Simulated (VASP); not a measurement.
# Sr3Ca (Fm-3m) in VASP: notebook

Sr3Ca is run at these levels: PBEsol; tasks: single point.

Program: VASP 6.6.1. These are calculated values, not measurements. Logs are shortened: lines on timing, memory, paths and dates and some standing lists are left out, and cuts for length are marked.

## (1) The cell of the first run

The structure is cubic, space group Fm-3m (No. 225). The conventional cell has a = 9.461 Å, b = 9.461 Å, c = 9.461 Å, α = 90.00°, β = 90.00°, γ = 90.00°. Within 5.4 Å of Sr (site symmetry -43m) lie 10 Sr at 4.10 to 4.73 Å and 4 Ca at 4.10 Å. Within 5.4 Å of Sr (site symmetry m-3m) lie 8 Sr at 4.10 Å and 6 Ca at 4.73 Å. Within 5.4 Å of Ca (site symmetry m-3m) lie 14 Sr at 4.10 to 4.73 Å.

## (2) Single point, PBEsol

File INCAR:

```
PREC = Accurate ; ENCUT = 500
EDIFF = 1E-6 ; ISMEAR = 1
SIGMA = 0.25 ; LREAL = False
LASPH = True ; NELM = 120
ALGO = Normal ; ISIF = 2
LWAVE = False ; LCHARG = True
GGA = PS ; LELF = True
LVHAR = True ; NBANDS = 28
GGA_COMPAT = False
```

File KPOINTS:

```
regular mesh
0
Gamma
  5 5 5
```

File POSCAR:

```
Sr3Ca
1.0
    0.0000000000      4.7304520000      4.7304520000
    4.7304520000      0.0000000000      4.7304520000
    4.7304520000      4.7304520000      0.0000000000
Sr Ca
3 1
Direct
    0.2500000000      0.2500000000      0.2500000000
    0.7500000000      0.7500000000      0.7500000000
    0.5000000000      0.5000000000      0.5000000000
    0.0000000000      0.0000000000      0.0000000000
```

Potentials or basis: VASP PAW PBE potentials, release 64 (Sr_sv, Ca_sv).

The run is started by

```bash
cat potpaw_PBE.64/Sr_sv/POTCAR potpaw_PBE.64/Ca_sv/POTCAR > POTCAR
mpirun -np 1 vasp_std > vasp.out
```

OUTCAR:

```text
PREC = Accurate
   ENCUT = 500
   EDIFF = 1E-6
   ISMEAR = 1
   LREAL = False
   LASPH = True
   NELM = 120
   ISIF = 2
   GGA = PS

 ion  position               nearest neighbor table
   1  0.250  0.250  0.250-   4 4.10   4 4.10   4 4.10   3 4.10   4 4.10   3 4.10   3 4.10   3 4.10
                             2 4.73   2 4.73   2 4.73   2 4.73   2 4.73   2 4.73
   2  0.750  0.750  0.750-   3 4.10   3 4.10   3 4.10   3 4.10   4 4.10   4 4.10   4 4.10   4 4.10
                             1 4.73   1 4.73   1 4.73   1 4.73   1 4.73   1 4.73
   3  0.500  0.500  0.500-   1 4.10   1 4.10   1 4.10   1 4.10   2 4.10   2 4.10   2 4.10   2 4.10

   4  0.000  0.000  0.000-   2 4.10   2 4.10   2 4.10   1 4.10   2 4.10   1 4.10   1 4.10   1 4.10

  LATTYP: Found a face centered cubic cell.
 ALAT       =     9.4609040000

  Lattice vectors:

 A1 = (   0.0000000000,   4.7304520000,   4.7304520000)
 A2 = (   4.7304520000,   0.0000000000,   4.7304520000)
 A3 = (   4.7304520000,   4.7304520000,   0.0000000000)

Analysis of symmetry for initial positions (statically):
=====================================================================
 Subroutine PRICEL returns:
 Original cell was already a primitive cell.

 Routine SETGRP: Setting up the symmetry group for a
 face centered cubic supercell.

 Subroutine GETGRP returns: Found 48 space group operations
 (whereof 48 operations were pure point group operations)
 out of a pool of 48 trial point group operations.

The static configuration has the point symmetry O_h .

Analysis of symmetry for dynamics (positions and initial velocities):
=====================================================================
 Subroutine PRICEL returns:
 Original cell was already a primitive cell.

 Routine SETGRP: Setting up the symmetry group for a
 face centered cubic supercell.

 Subroutine GETGRP returns: Found 48 space group operations
 (whereof 48 operations were pure point group operations)
 out of a pool of 48 trial point group operations.

The dynamic configuration has the point symmetry O_h .

 Subroutine INISYM returns: Found 48 space group operations
 (whereof 48 operations are pure point group operations),
 and found     1 'primitive' translations

----------------------------------------------------------------------------------------

                                     Primitive cell

  volume of cell :     211.7083

  direct lattice vectors                    reciprocal lattice vectors
     0.000000000  4.730452000  4.730452000    -0.105698145  0.105698145  0.105698145
     4.730452000  0.000000000  4.730452000     0.105698145 -0.105698145  0.105698145
     4.730452000  4.730452000  0.000000000     0.105698145  0.105698145 -0.105698145

  length of vectors
     6.689869375  6.689869375  6.689869375     0.183074557  0.183074557  0.183074557

  position of ions in fractional coordinates (direct lattice)
     0.250000000  0.250000000  0.250000000
     0.750000000  0.750000000  0.750000000
     0.500000000  0.500000000  0.500000000
     0.000000000  0.000000000  0.000000000

  ion indices of the primitive-cell ions
   primitive index   ion index
                 1           1
                 2           2
                 3           3
                 4           4

----------------------------------------------------------------------------------------

 KPOINTS: regular mesh

Automatic generation of k-mesh.
 Grid dimensions read from file:
 generate k-points for:    5    5    5

 Generating k-lattice:

  Cartesian coordinates                     Fractional coordinates (reciprocal lattice)
    -0.021139629  0.021139629  0.021139629     0.200000000  0.000000000  0.000000000
     0.021139629 -0.021139629  0.021139629     0.000000000  0.200000000  0.000000000
     0.021139629  0.021139629 -0.021139629     0.000000000  0.000000000  0.200000000

  Length of vectors
     0.036614911  0.036614911  0.036614911

  Shift w.r.t. Gamma in fractional coordinates (k-lattice)
     0.000000000  0.000000000  0.000000000

 Subroutine IBZKPT returns following result:
 ===========================================

 Found     10 irreducible k-points:

 Following reciprocal coordinates:
            Coordinates               Weight
  0.000000  0.000000  0.000000      1.000000
  0.200000  0.000000  0.000000      8.000000
  0.400000  0.000000  0.000000      8.000000
  0.200000  0.200000  0.000000      6.000000
  0.400000  0.200000  0.000000     24.000000
 -0.400000  0.200000  0.000000     24.000000
 -0.200000  0.200000  0.000000     12.000000
  0.400000  0.400000  0.000000      6.000000
 -0.400000  0.400000  0.000000     12.000000
 -0.400000  0.400000  0.200000     24.000000
   k-points           NKPTS =     10   k-points in BZ     NKDIM =     10   number of bands    NBANDS=     28
   number of dos      NEDOS =    301   number of ions     NIONS =      4
   total plane-waves  NPLWV = 125000
   dimension x,y,z NGX =    50 NGY =   50 NGZ =   50
   dimension x,y,z NGXF=   100 NGYF=  100 NGZF=  100
   ions per type =               3   1
   NGX,Y,Z   is equivalent  to a cutoff of  12.43, 12.43, 12.43 a.u.
   NGXF,Y,Z  is equivalent  to a cutoff of  24.85, 24.85, 24.85 a.u.
 SYSTEM =  unknown system
   PREC   = accura    normal or accurate (medium, high low for compatibility)
   ISTART =      0    job   : 0-new  1-cont  2-samecut
   ICHARG =      2    charge: 1-file 2-atom 10-const
   ISPIN  =      1    spin polarized calculation?
   LNONCOLLINEAR =      F non collinear calculations
   LSORBIT =      F    spin-orbit coupling
   LASPH  =      T    aspherical Exc in radial PAW
   ENCUT  =  500.0 eV  36.75 Ry    6.06 a.u.  12.20 12.20 12.20*2*pi/ulx,y,z
   NELM   =    120;   NELMIN=  2; NELMDL= -5     # of ELM steps
   EDIFF  = 0.1E-05   stopping-criterion for ELM
   LREAL  =      F    real-space projection
   EDIFFG = 0.1E-04   stopping-criterion for IOM
   NSW    =      0    number of steps for IOM
   IBRION =     -1    ionic relax: 0-MD 1-quasi-New 2-CG
   NFREE  =      0    steps in history (QN), initial steepest desc. (CG)
   ISIF   =      2    stress and relaxation
   ISYM   =      2    0-nonsym 1-usesym 2-fastsym
   POTIM  = 0.5000    time-step for ionic-motion
   TEBEG  =    0.0;   TEEND  =   0.0 temperature during run
   PSTRESS=    0.0 pullay stress
   NELECT =      40.0000    total number of electrons
   NUPDOWN=      -1.0000    fix difference up-down
   EMIN   =  10.00;   EMAX   =-10.00  energy-range for DOS
   EFERMI =   0.00;   METHOD = LEGACY
   ISMEAR =     1;   SIGMA  =   0.25  broadening in eV -4-tet -1-fermi 0-gaus
   EFERMI_NEDOS =   21; number of points for ismear=-14 and -15
   IALGO  =     38    algorithm
   IMIX   =      4    mixing-type and parameters
     AMIX     =   0.40;   BMIX     =  1.00
     AMIX_MAG =   1.60;   BMIX_MAG =  1.00
  volume/ion in A,a.u.               =      52.93       357.17
  Fermi-wavevector in a.u.,A,eV,Ry     =   0.939396  1.775202 12.006671  0.882465
  Thomas-Fermi vector in A             =   2.066704
   LORBIT       =      0    0 simple, 1 ext, 2 COOP (PROOUT), +10 PAW based schemes
   GGA     = PS    functional components
   LHFCALC =     F    Hartree Fock is set to
   AEXX    =    0.0000 exact exchange contribution
   IVDW    =     0    specifies the selected vdW correction
   LEPSILON=     F    determine dielectric tensor
   LRPA    =     F    only Hartree local field effects (RPA)
 non-spin polarized calculation
 Methfessel and Paxton  Order N= 1 SIGMA  =   0.25
  energy-cutoff  :      500.00
  volume of cell :      211.71
 maximum number of plane-waves:      5400
 NGX is ok and might be reduce to    50
   NGX = 25   NGY = 25   NGZ = 25

 number of electron      40.0000001 magnetization

 Free energy of the ion-electron system (eV)
  ---------------------------------------------------
  ext. energy  EPLUGINS =         0.00000000
  ---------------------------------------------------
  free energy    TOTEN  =        -7.51354201 eV

  energy without entropy =       -7.49467474  energy(sigma->0) =       -7.50725292

 E-fermi :   1.5131     XC(G=0):  -7.4445

 val. band max:        1.4846720629   @ k =   0.2000   0.0000   0.0000
 cond. band min:       1.5291468401   @ k =  -0.2000   0.2000   0.0000
 fundamental gap:      0.0444747772
 Fermi energy:         1.5130992613

 k-point     1 :       0.0000    0.0000    0.0000
  band No.  band energies     occupation
      1     -40.7694      2.00000
      2     -34.9931      2.00000
      3     -34.9622      2.00000
      4     -34.9606      2.00000
      5     -21.8171      2.00000
      6     -21.8171      2.00000
[... 20 lines left out ...]
     27       3.7627     -0.00000
     28       3.7642     -0.00000

 k-point     2 :       0.2000    0.0000    0.0000
  band No.  band energies     occupation
      1     -40.7694      2.00000
      2     -34.9920      2.00000
      3     -34.9625      2.00000
      4     -34.9615      2.00000
      5     -21.8172      2.00000
      6     -21.8172      2.00000
[... 20 lines left out ...]
     27       3.5747     -0.00000
     28       3.8187     -0.00000

 k-point     3 :       0.4000    0.0000    0.0000
  band No.  band energies     occupation
      1     -40.7694      2.00000
      2     -34.9900      2.00000
      3     -34.9635      2.00000
      4     -34.9624      2.00000
      5     -21.8172      2.00000
      6     -21.8172      2.00000
[... 20 lines left out ...]
     27       3.0331     -0.00000
     28       3.0331     -0.00000

 k-point     4 :       0.2000    0.2000    0.0000
  band No.  band energies     occupation
      1     -40.7694      2.00000
      2     -34.9916      2.00000
      3     -34.9626      2.00000
      4     -34.9618      2.00000
      5     -21.8172      2.00000
      6     -21.8172      2.00000
[... 144 lines left out ...]
     27       3.5291     -0.00000
     28       3.5294     -0.00000

 k-point     9 :      -0.4000    0.4000    0.0000
  band No.  band energies     occupation
      1     -40.7694      2.00000
      2     -34.9884      2.00000
      3     -34.9641      2.00000
      4     -34.9634      2.00000
      5     -21.8173      2.00000
      6     -21.8173      2.00000
[... 20 lines left out ...]
     27       3.2534     -0.00000
     28       3.2789     -0.00000

 k-point    10 :      -0.4000    0.4000    0.2000
  band No.  band energies     occupation
      1     -40.7694      2.00000
      2     -34.9887      2.00000
      3     -34.9637      2.00000
      4     -34.9635      2.00000
      5     -21.8173      2.00000
      6     -21.8172      2.00000
[... 20 lines left out ...]
     27       3.1447     -0.00000
     28       3.3101     -0.00000

------------------------ aborting loop because EDIFF is reached ----------------------------------------

  FORCE on cell =-STRESS in cart. coord.  units (eV):
  Direction    XX          YY          ZZ          XY          YZ          ZX
  --------------------------------------------------------------------------------------
  -------------------------------------------------------------------------------------
  Total       -1.4324135     -1.4324135     -1.4324135      0.0000000      0.0000000     -0.0000000
  in kB      -10.8402940    -10.8402940    -10.8402940      0.0000000      0.0000000     -0.0000000
  external PRESSURE =     -10.8402940 kB  Pullay stress =       0.0000000 kB

 VOLUME and BASIS-vectors are now :
 -----------------------------------------------------------------------------
  energy-cutoff  :      500.00
  volume of cell :      211.71
      direct lattice vectors                 reciprocal lattice vectors
     0.000000000  4.730452000  4.730452000    -0.105698145  0.105698145  0.105698145
     4.730452000  0.000000000  4.730452000     0.105698145 -0.105698145  0.105698145
     4.730452000  4.730452000  0.000000000     0.105698145  0.105698145 -0.105698145

 POSITION                                       TOTAL-FORCE (eV/Angst)
 -----------------------------------------------------------------------------------
      2.36523      2.36523      2.36523        -0.000000     -0.000000      0.000000
      7.09568      7.09568      7.09568         0.000000      0.000000     -0.000000
      4.73045      4.73045      4.73045        -0.000000     -0.000000      0.000000
      0.00000      0.00000      0.00000        -0.000000     -0.000000      0.000000
 -----------------------------------------------------------------------------------
    total drift:                               -0.000000     -0.000000     -0.000000

  FREE ENERGIE OF THE ION-ELECTRON SYSTEM (eV)
  ---------------------------------------------------
  free  energy   TOTEN  =        -7.5135420121 eV

  energy  without entropy=       -7.4946747440  energy(sigma->0) =       -7.50725292
```

Wall time 72 s (1 thread of Intel Xeon Platinum 8488C (Sapphire Rapids), shared host); peak memory 0.35 GiB.

What came out:

```yaml
Free_energy: -7.5135 eV
Pressure: -1.1 GPa
Band_gap_on_the_k_mesh: zero (bands 20 and 21 overlap by 0.19 eV)
```

Levels at points of the mesh, in eV from the Fermi level:
| k point | band 18 | band 19 | band 20 | band 21 | band 22 | band 23 |
| --- | --- | --- | --- | --- | --- | --- |
| (0.00, 0.00, 0.00) | -0.07 | -0.07 | 0.21 | 0.21 | 0.21 | 0.45 |

Caveat: so wide a smearing shifts energies and pressures; the PAW data sets were made with another functional, which shifts forces and pressure a little.

(Part 1 of 2 ends here.)

The gap in the log of VASP goes by the Fermi energy; the results here count the filled bands.